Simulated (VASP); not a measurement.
**CrAgSe2: the band gap, functional by functional**

Aim: the gap of CrAgSe2 on one structure at many levels of theory. The starting structure is a measured crystal structure from the Crystallography Open Database. The atoms were first relaxed with LDA+U (Cr d 3.7 eV, Ag d 5 eV) in that cell, in a run that isn't shown, and the relaxed structure is the one below. Meshes and data sets differ where the inputs say so.

Main program and level: VASP 6.6.1; Kohn-Sham DFT with plane waves and PAW; LDA, PBE, r2SCAN, TB-mBJ, LDA+U (Cr d 3.7 eV, Ag d 5 eV) and r2SCAN+U (Cr d 1.9 eV, Ag d 2.5 eV).

**1. The structure**

Symmetry: R3m, No. 160, trigonal system. The conventional cell has a = 3.682 Å, b = 3.682 Å, c = 21.230 Å, α = 90.00°, β = 90.00°, γ = 120.00°. Ag has 4 Se at 2.53 to 2.74 Å nearest. Nearest to Se lie 3 Cr at 2.58 Å and 3 Ag at 2.73 to 2.74 Å. Se has 3 Cr at 2.53 Å and 1 Ag at 2.53 Å nearest. Cr has 6 Se at 2.53 to 2.58 Å nearest. Farther neighbours and most contacts between anions are not listed. That group holds within 0.01 Å; judged at 0.001 Å it is Cm (No. 8).

As a file:

```cif
data_structure
_symmetry_space_group_name_H-M 'P 1'
_symmetry_Int_Tables_number 1
_cell_length_a 7.3891
_cell_length_b 7.3891
_cell_length_c 14.7781
_cell_angle_alpha 28.855
_cell_angle_beta 28.855
_cell_angle_gamma 28.855
_cell_volume 166.17
loop_
_atom_site_label
_atom_site_type_symbol
_atom_site_fract_x
_atom_site_fract_y
_atom_site_fract_z
_atom_site_occupancy
Ag1 Ag 0.85431 0.85431 0.42749 1
Ag2 Ag 0.85431 0.85431 0.92749 1
Se3 Se 0.26942 0.26942 0.13373 1
Se4 Se 0.26942 0.26942 0.63373 1
Se5 Se 0.73475 0.73475 0.36838 1
Se6 Se 0.73475 0.73475 0.86838 1
Cr7 Cr 0.00452 0.00452 0.00190 1
Cr8 Cr 0.00452 0.00452 0.50190 1
```

**2. Bands with LDA**

LDA, the lowest rung, knows the local density alone.

INCAR reads:

```
SYSTEM = CrAgSe2
PREC = Accurate
ENCUT = 350
EDIFF = 1E-06
NELM = 100
ISMEAR = 0
SIGMA = 0.03
LREAL = .FALSE.
ALGO = Normal
GGA = CA
NBANDS = 59
ISPIN = 2
MAGMOM = 0 0 0 0 0 0 3 -3
LASPH = .TRUE.
LMAXMIX = 4
LORBIT = 11
LWAVE = .FALSE.
LCHARG = .FALSE.
KPAR = 8
```

POSCAR reads:

```
CrAgSe2
1.0
    1.8410000000      1.0629018456      7.0766666667
   -1.8410000000      1.0629018456      7.0766666667
    0.0000000000     -4.2516073824     14.1533333334
Ag Se Cr
2 4 2
Direct
    0.8543078305      0.8543078305      0.4274949362
    0.8543078305      0.8543078305      0.9274949362
    0.2694210239      0.2694210239      0.1337267626
    0.2694210239      0.2694210239      0.6337267626
    0.7347525319      0.7347525319      0.3683789612
    0.7347525319      0.7347525319      0.8683789612
    0.0045186137      0.0045186137      0.0018993400
    0.0045186137      0.0045186137      0.5018993400
```

KPOINTS reads:

```
Automatic mesh
0
Gamma
8 8 4
0 0 0
```

KPOINTS_OPT reads:

```
Line mode
8
Line-mode
Reciprocal
  0.00000000   0.00000000   0.00000000 GAMMA
  0.50000000   0.50000000   0.00000000 Y

  0.50000000   0.50000000   0.00000000 Y
 -0.54313562  -0.54313562  -2.38200545 F

 -0.54313562  -0.54313562  -2.38200545 F
  0.50000000   0.50000000   0.50000000 L

  0.50000000   0.50000000   0.50000000 L
  0.73872027   0.26127973   0.50000000 I

  0.26127973  -0.26127973   0.50000000 I1
  0.00000000   0.00000000   0.50000000 Z

  0.00000000   0.00000000   0.50000000 Z
  1.54313562   1.54313562   3.38200545 F1

  0.50000000   0.50000000   0.00000000 Y
  0.65914684   0.34085316   0.00000000 X1

  0.34085316  -0.34085316   0.00000000 X
  0.00000000   0.00000000   0.00000000 GAMMA

  0.00000000   0.00000000   0.00000000 GAMMA
  0.50000000   0.00000000   0.00000000 N

  0.50000000   0.00000000   0.50000000 M
  0.00000000   0.00000000   0.00000000 GAMMA
```

PAW data sets: Ag, Se and Cr_pv (LDA family, release 64).

Run with:

```sh
> mpirun -np 8 vasp_std
```

Log:

```text
[banner, memory and clock lines left out]
running    8 mpi-ranks, on    1 nodes
 distrk:  each k-point on    1 cores,    8 groups
 distr:  one band on    1 cores,    1 groups

 POSCAR found type information on POSCAR AgSeCr
 POSCAR found :  3 types and       8 ions
|                                                                             |
|           W    W    AA    RRRRR   N    N  II  N    N   GGGG   !!!           |
|           W    W   A  A   R    R  NN   N  II  NN   N  G    G  !!!           |
|           W    W  A    A  R    R  N N  N  II  N N  N  G       !!!           |
|           W WW W  AAAAAA  RRRRR   N  N N  II  N  N N  G  GGG   !            |
|           WW  WW  A    A  R   R   N   NN  II  N   NN  G    G                |
|           W    W  A    A  R    R  N    N  II  N    N   GGGG   !!!           |
|                                                                             |
|     For optimal performance we recommend to set                             |
|       NCORE = 2 up to number-of-cores-per-socket                            |
|     NCORE specifies how many cores store one orbital (NPAR=cpu/NCORE).      |
|     This setting can greatly improve the performance of VASP for DFT.       |
|     The default, NCORE=1 might be grossly inefficient on modern             |
|     multi-core architectures or massively parallel machines. Do your        |
|     Unfortunately you need to use the default for GW and RPA                |
|     calculations (for HF NCORE is supported but not extensively tested      |
|     yet).                                                                   |
|                                                                             |

 LDA part: xc-table for (Slater(with rela. corr.)+CA(PZ))
 , standard interpolation
|                                                                             |
|           W    W    AA    RRRRR   N    N  II  N    N   GGGG   !!!           |
|           W    W   A  A   R    R  NN   N  II  NN   N  G    G  !!!           |
|           W    W  A    A  R    R  N N  N  II  N N  N  G       !!!           |
|           W WW W  AAAAAA  RRRRR   N  N N  II  N  N N  G  GGG   !            |
|           WW  WW  A    A  R   R   N   NN  II  N   NN  G    G                |
|           W    W  A    A  R    R  N    N  II  N    N   GGGG   !!!           |
|                                                                             |
|     Your reciprocal lattice and k-lattice belong to different lattice       |
|     classes:                                                                |
|                                                                             |
|        The reciprocal lattice is base-centered monoclinic,                  |
|        whereas your k-lattice is rhombohedral (trigonal).                   |
|                                                                             |
|     Results are often still useful ...                                      |
|                                                                             |

 POSCAR, INCAR and KPOINTS ok, starting setup
 FFT: planning ... GRIDC
 FFT: planning ... GRID_SOFT
 FFT: planning ... GRID
 WAVECAR not read
 entering main loop
       N       E                     dE             d eps       ncg     rms          rms(c)
DAV:   1     0.471415600438E+03    0.47142E+03   -0.26776E+04 19872   0.845E+02
DAV:   2    -0.191703520866E+02   -0.49059E+03   -0.46243E+03 20036   0.257E+02
DAV:   3    -0.500205391592E+02   -0.30850E+02   -0.30303E+02 21471   0.705E+01
DAV:   4    -0.505191975569E+02   -0.49866E+00   -0.49480E+00 22168   0.880E+00
DAV:   5    -0.505330705918E+02   -0.13873E-01   -0.13809E-01 25379   0.140E+00    0.185E+01
DAV:   6    -0.528092671043E+02   -0.22762E+01   -0.28580E+01 20685   0.361E+01    0.284E+01
DAV:   7    -0.471701684963E+02    0.56391E+01   -0.45450E+01 21521   0.512E+01    0.110E+01
DAV:   8    -0.469466795923E+02    0.22349E+00   -0.16006E+00 21592   0.603E+00    0.568E+00
DAV:   9    -0.468139778912E+02    0.13270E+00   -0.43521E-01 21393   0.449E+00    0.164E+00
DAV:  10    -0.468268670121E+02   -0.12889E-01   -0.53416E-02 21519   0.988E-01    0.724E-01
DAV:  11    -0.468235473823E+02    0.33196E-02   -0.42061E-03 21141   0.497E-01    0.346E-01
DAV:  12    -0.468236479132E+02   -0.10053E-03   -0.17416E-03 21358   0.261E-01    0.102E-01
DAV:  13    -0.468237166358E+02   -0.68723E-04   -0.19443E-04 21548   0.598E-02    0.448E-02
DAV:  14    -0.468237227703E+02   -0.61345E-05   -0.14487E-05 21702   0.199E-02    0.245E-02
DAV:  15    -0.468237240016E+02   -0.12314E-05   -0.21197E-06 16444   0.763E-03    0.774E-03
DAV:  16    -0.468237237458E+02    0.25585E-06   -0.10618E-06 10712   0.695E-03
   1 F= -.46823724E+02 E0= -.46823724E+02  d E =-.252895E-11  mag=     0.0000
 Start KPOINTS_OPT (optional k-point list driver)
k-point batch [1-78\80]
       N       E                     dE             ncg
DAV:   1     0.778293782099E+04   -0.61076E+05    20016
DAV:   2    -0.303586002012E+05   -0.38142E+05    20033
DAV:   3    -0.326749654462E+05   -0.23164E+04    21807
DAV:   4    -0.327115217505E+05   -0.36556E+02    22724
DAV:   5    -0.327123712846E+05   -0.84953E+00    24698
DAV:   6    -0.327123851035E+05   -0.13819E-01    20459
DAV:   7    -0.327123852973E+05   -0.19375E-03    21326
DAV:   8    -0.327123853026E+05   -0.52874E-05    16330
DAV:   9    -0.327123853030E+05   -0.40904E-06    15762
k-point batch [79-80\80]
       N       E                     dE             ncg
DAV:   1     0.694484923513E+05   -0.88815E+02      512
DAV:   2     0.684798299419E+05   -0.96866E+03      508
DAV:   3     0.684213006949E+05   -0.58529E+02      576
DAV:   4     0.684203382801E+05   -0.96241E+00      576
DAV:   5     0.684203135928E+05   -0.24687E-01      621
DAV:   6     0.684203132517E+05   -0.34111E-03      522
DAV:   7     0.684203132476E+05   -0.40941E-05      541
DAV:   8     0.684203132475E+05   -0.10550E-06      434
```

The job ended after 15 min (8 MPI ranks of AMD EPYC 7R43, shared host; peak memory 9.4 GiB).

The logs omit lines about the potential files and the build; timing stands in the text.

Parts of OUTCAR (step 2):

```text
ion  position               nearest neighbor table
   1  0.854  0.854  0.427-   5 2.53   4 2.73   4 2.73   3 2.74   8 3.18
   2  0.854  0.854  0.927-   6 2.53   3 2.73   3 2.73   4 2.74   7 3.18
   3  0.269  0.269  0.134-   7 2.58   7 2.58   8 2.58   2 2.73   2 2.73   1 2.74
   4  0.269  0.269  0.634-   8 2.58   8 2.58   7 2.58   1 2.73   1 2.73   2 2.74
   5  0.735  0.735  0.368-   8 2.53   8 2.53   1 2.53   7 2.53
   6  0.735  0.735  0.868-   7 2.53   7 2.53   2 2.53   8 2.53
   7  0.005  0.005  0.002-   6 2.53   6 2.53   5 2.53   3 2.58   3 2.58   4 2.58   2 3.18
   8  0.005  0.005  0.502-   5 2.53   5 2.53   6 2.53   4 2.58   4 2.58   3 2.58   1 3.18

  LATTYP: Found a base centered monoclinic cell.
 ALAT       =    14.3120887986
 B/A-ratio  =     0.2572650332
 C/A-ratio  =     0.4455961085
 COS(beta)  =    -0.1485320362

 Subroutine GETGRP returns: Found  2 space group operations
 (whereof  2 operations were pure point group operations)

The static configuration has the point symmetry C_1h.

 Found     78 irreducible k-points:

   k-points           NKPTS =     78   k-points in BZ     NKDIM =     78   number of bands    NBANDS=     59

   dimension x,y,z NGX =    48 NGY =   48 NGZ =   90
   dimension x,y,z NGXF=    96 NGYF=   96 NGZF=  180

   ENCUT  =  350.0 eV  25.72 Ry    5.07 a.u.  11.27 11.27 22.54*2*pi/ulx,y,z

   NELECT =      70.0000    total number of electrons

 k-points in reciprocal lattice and weights: Automatic mesh
   0.00000000  0.00000000  0.00000000       0.004
   0.12500000  0.00000000  0.00000000       0.016
   0.25000000  0.00000000  0.00000000       0.016
   0.37500000 -0.00000000  0.00000000       0.016
   0.50000000  0.00000000  0.00000000       0.008
   0.12500000  0.12500000  0.00000000       0.008
   0.25000000  0.12500000  0.00000000       0.016
   0.37500000  0.12500000  0.00000000       0.016
   0.50000000  0.12500000  0.00000000       0.016
[...]
-0.37500000  0.37500000  0.50000000       0.008
   0.50000000  0.50000000  0.50000000       0.004

 average (electrostatic) potential at core
       1 -73.8163       2 -73.8163       3 -59.4584       4 -59.4584       5 -59.2361
       6 -59.2361       7 -71.8088       8 -71.8088

 E-fermi :   5.2469

 spin component 1
 k-point     1 :       0.0000    0.0000    0.0000
  band No.  band energies     occupation
    ...
     31       3.9485      1.00000
     32       4.1543      1.00000
     33       4.1572      1.00000
     34       5.1155      1.00000
     35       5.1225      1.00000
     36       5.7344      0.00000
     37       5.9695      0.00000
     38       6.0607      0.00000
     39       6.4887      0.00000
     40       6.8474      0.00000
    ...

 k-point     2 :       0.1250    0.0000    0.0000
  band No.  band energies     occupation
    ...
     31       3.9840      1.00000
     32       4.0549      1.00000
     33       4.3208      1.00000
     34       4.5088      1.00000
     35       5.0201      1.00000
     36       5.7351      0.00000
     37       6.0203      0.00000
     38       6.2200      0.00000
     39       6.6194      0.00000
     40       6.8354      0.00000
    ...

 k-point     3 :       0.2500    0.0000    0.0000
  band No.  band energies     occupation
    ...
     31       3.7343      1.00000
     32       4.0006      1.00000
     33       4.2405      1.00000
     34       4.4566      1.00000
     35       4.8213      1.00000
     36       5.5277      0.00000
     37       6.2573      0.00000
     38       6.4074      0.00000
     39       6.5189      0.00000
     40       6.6705      0.00000
    ...

 k-point     4 :       0.3750   -0.0000    0.0000
  band No.  band energies     occupation
    ...
     31       3.4678      1.00000
     32       3.6307      1.00000
     33       4.1016      1.00000
     34       4.3268      1.00000
     35       4.4595      1.00000
     36       5.7474      0.00000
     37       6.1662      0.00000
     38       6.4582      0.00000
     39       6.6166      0.00000
     40       6.7779      0.00000
    ...

 k-point     5 :       0.5000    0.0000    0.0000
  band No.  band energies     occupation
    ...
     31       3.2736      1.00000
     32       3.7066      1.00000
     33       4.0732      1.00000
     34       4.1192      1.00000
     35       4.2699      1.00000
     36       5.6994      0.00000
     37       6.0389      0.00000
     38       6.6493      0.00000
     39       6.7547      0.00000
     40       6.8052      0.00000
    ...

 k-point     6 :       0.1250    0.1250    0.0000
  band No.  band energies     occupation
    ...
     31       3.7854      1.00000
     32       4.1131      1.00000
     33       4.1602      1.00000
     34       4.6803      1.00000
     35       4.9930      1.00000
     36       5.6645      0.00000
     37       5.9569      0.00000
     38       6.2919      0.00000
     39       6.4838      0.00000
     40       7.0510      0.00000
    ...

  Total       -5.4166084     -6.5387531     -7.9322488      0.0000000     -0.1738747      0.0000000
  in kB      -52.2253174    -63.0447001    -76.4803688      0.0000000     -1.6764483      0.0000000
  external PRESSURE =     -63.9167954 kB  Pullay stress =       0.0000000 kB

  energy-cutoff  :      350.00
  volume of cell :      166.17
      direct lattice vectors                 reciprocal lattice vectors
     1.841000000  1.062901846  7.076666667     0.271591526  0.156803441  0.047103156
    -1.841000000  1.062901846  7.076666667    -0.271591526  0.156803441  0.047103156
     0.000000000 -4.251607382 14.153333333     0.000000000 -0.156803441  0.023551578

 POSITION                                       TOTAL-FORCE (eV/Angst)
 -----------------------------------------------------------------------------------
      0.00000     -0.00145     18.14178         0.000000     -0.004067      0.003944
      0.00000     -2.12725     25.21845         0.000000     -0.004067      0.003944
      0.00000      0.00418      5.70589         0.000000      0.008873      0.379337
      0.00000     -2.12162     12.78255         0.000000      0.008873      0.379337
      0.00000     -0.00426     15.61299         0.000000     -0.018714     -0.380587
      0.00000     -2.13007     22.68965         0.000000     -0.018714     -0.380587
      0.00000      0.00153      0.09084         0.000000      0.013909     -0.002694
      0.00000     -2.12427      7.16750         0.000000      0.013909     -0.002694
 -----------------------------------------------------------------------------------
    total drift:                                0.000000     -0.000273     -0.001230

  FREE ENERGIE OF THE ION-ELECTRON SYSTEM (eV)
  ---------------------------------------------------
  free  energy   TOTEN  =       -46.8237237458 eV

  energy  without entropy=      -46.8237237458  energy(sigma->0) =      -46.82372375

 total charge
# of ion       s       p       d       tot
------------------------------------------
    1        0.343   0.240   9.229   9.811
    2        0.343   0.240   9.229   9.811
    3        1.453   2.360   0.046   3.859
    4        1.453   2.360   0.046   3.859
    5        1.449   2.362   0.043   3.855
    6        1.449   2.362   0.043   3.855
    7        0.267   6.236   4.103  10.606
    8        0.267   6.236   4.103  10.606
--------------------------------------------------
tot          7.024  22.394  26.844  56.262

 magnetization (x)
# of ion       s       p       d       tot
------------------------------------------
    1       -0.000  -0.002  -0.003  -0.005
    2        0.000   0.002   0.003   0.005
    3       -0.001  -0.016   0.002  -0.015
    4        0.001   0.016  -0.002   0.015
    5        0.001   0.028  -0.004   0.026
    6       -0.001  -0.028   0.004  -0.026
    7        0.020   0.018   2.743   2.780
    8       -0.020  -0.018  -2.743  -2.780
--------------------------------------------------
tot          0.000   0.000   0.000   0.000

[... 1 further part left out ...]
```

Within 0.02 Å the cell has space group R3m; at a tight tolerance the distortion that goes with the magnetic order makes it Cm. Spin-orbit coupling is off here; it would split degenerate levels. The path was typed for another setting of this lattice: F, F1, X, X1 and Y lie outside the first zone, so these labels don't mark the standard points and true extrema may be missed. At this level the cell is under a tension of 6.4 GPa, so at these settings it is away from equilibrium.

LDA gives a least gap of 0.239 eV, and a least direct gap of 0.467 eV.

[end of part 1 of 2]

[Lines on the potential files, build, host, timing and source positions are cut from VASP's logs without a mark.]

[Logs are printed without paths, hosts, clocks, repeated set-up lines and the standing remarks that a program may print on its own settings, such as how far it seeks lower states.]

[Hosts, paths, dates, database ids (printed as entryN), source tags and the programs' standing remarks are cut or masked in the printed files.]
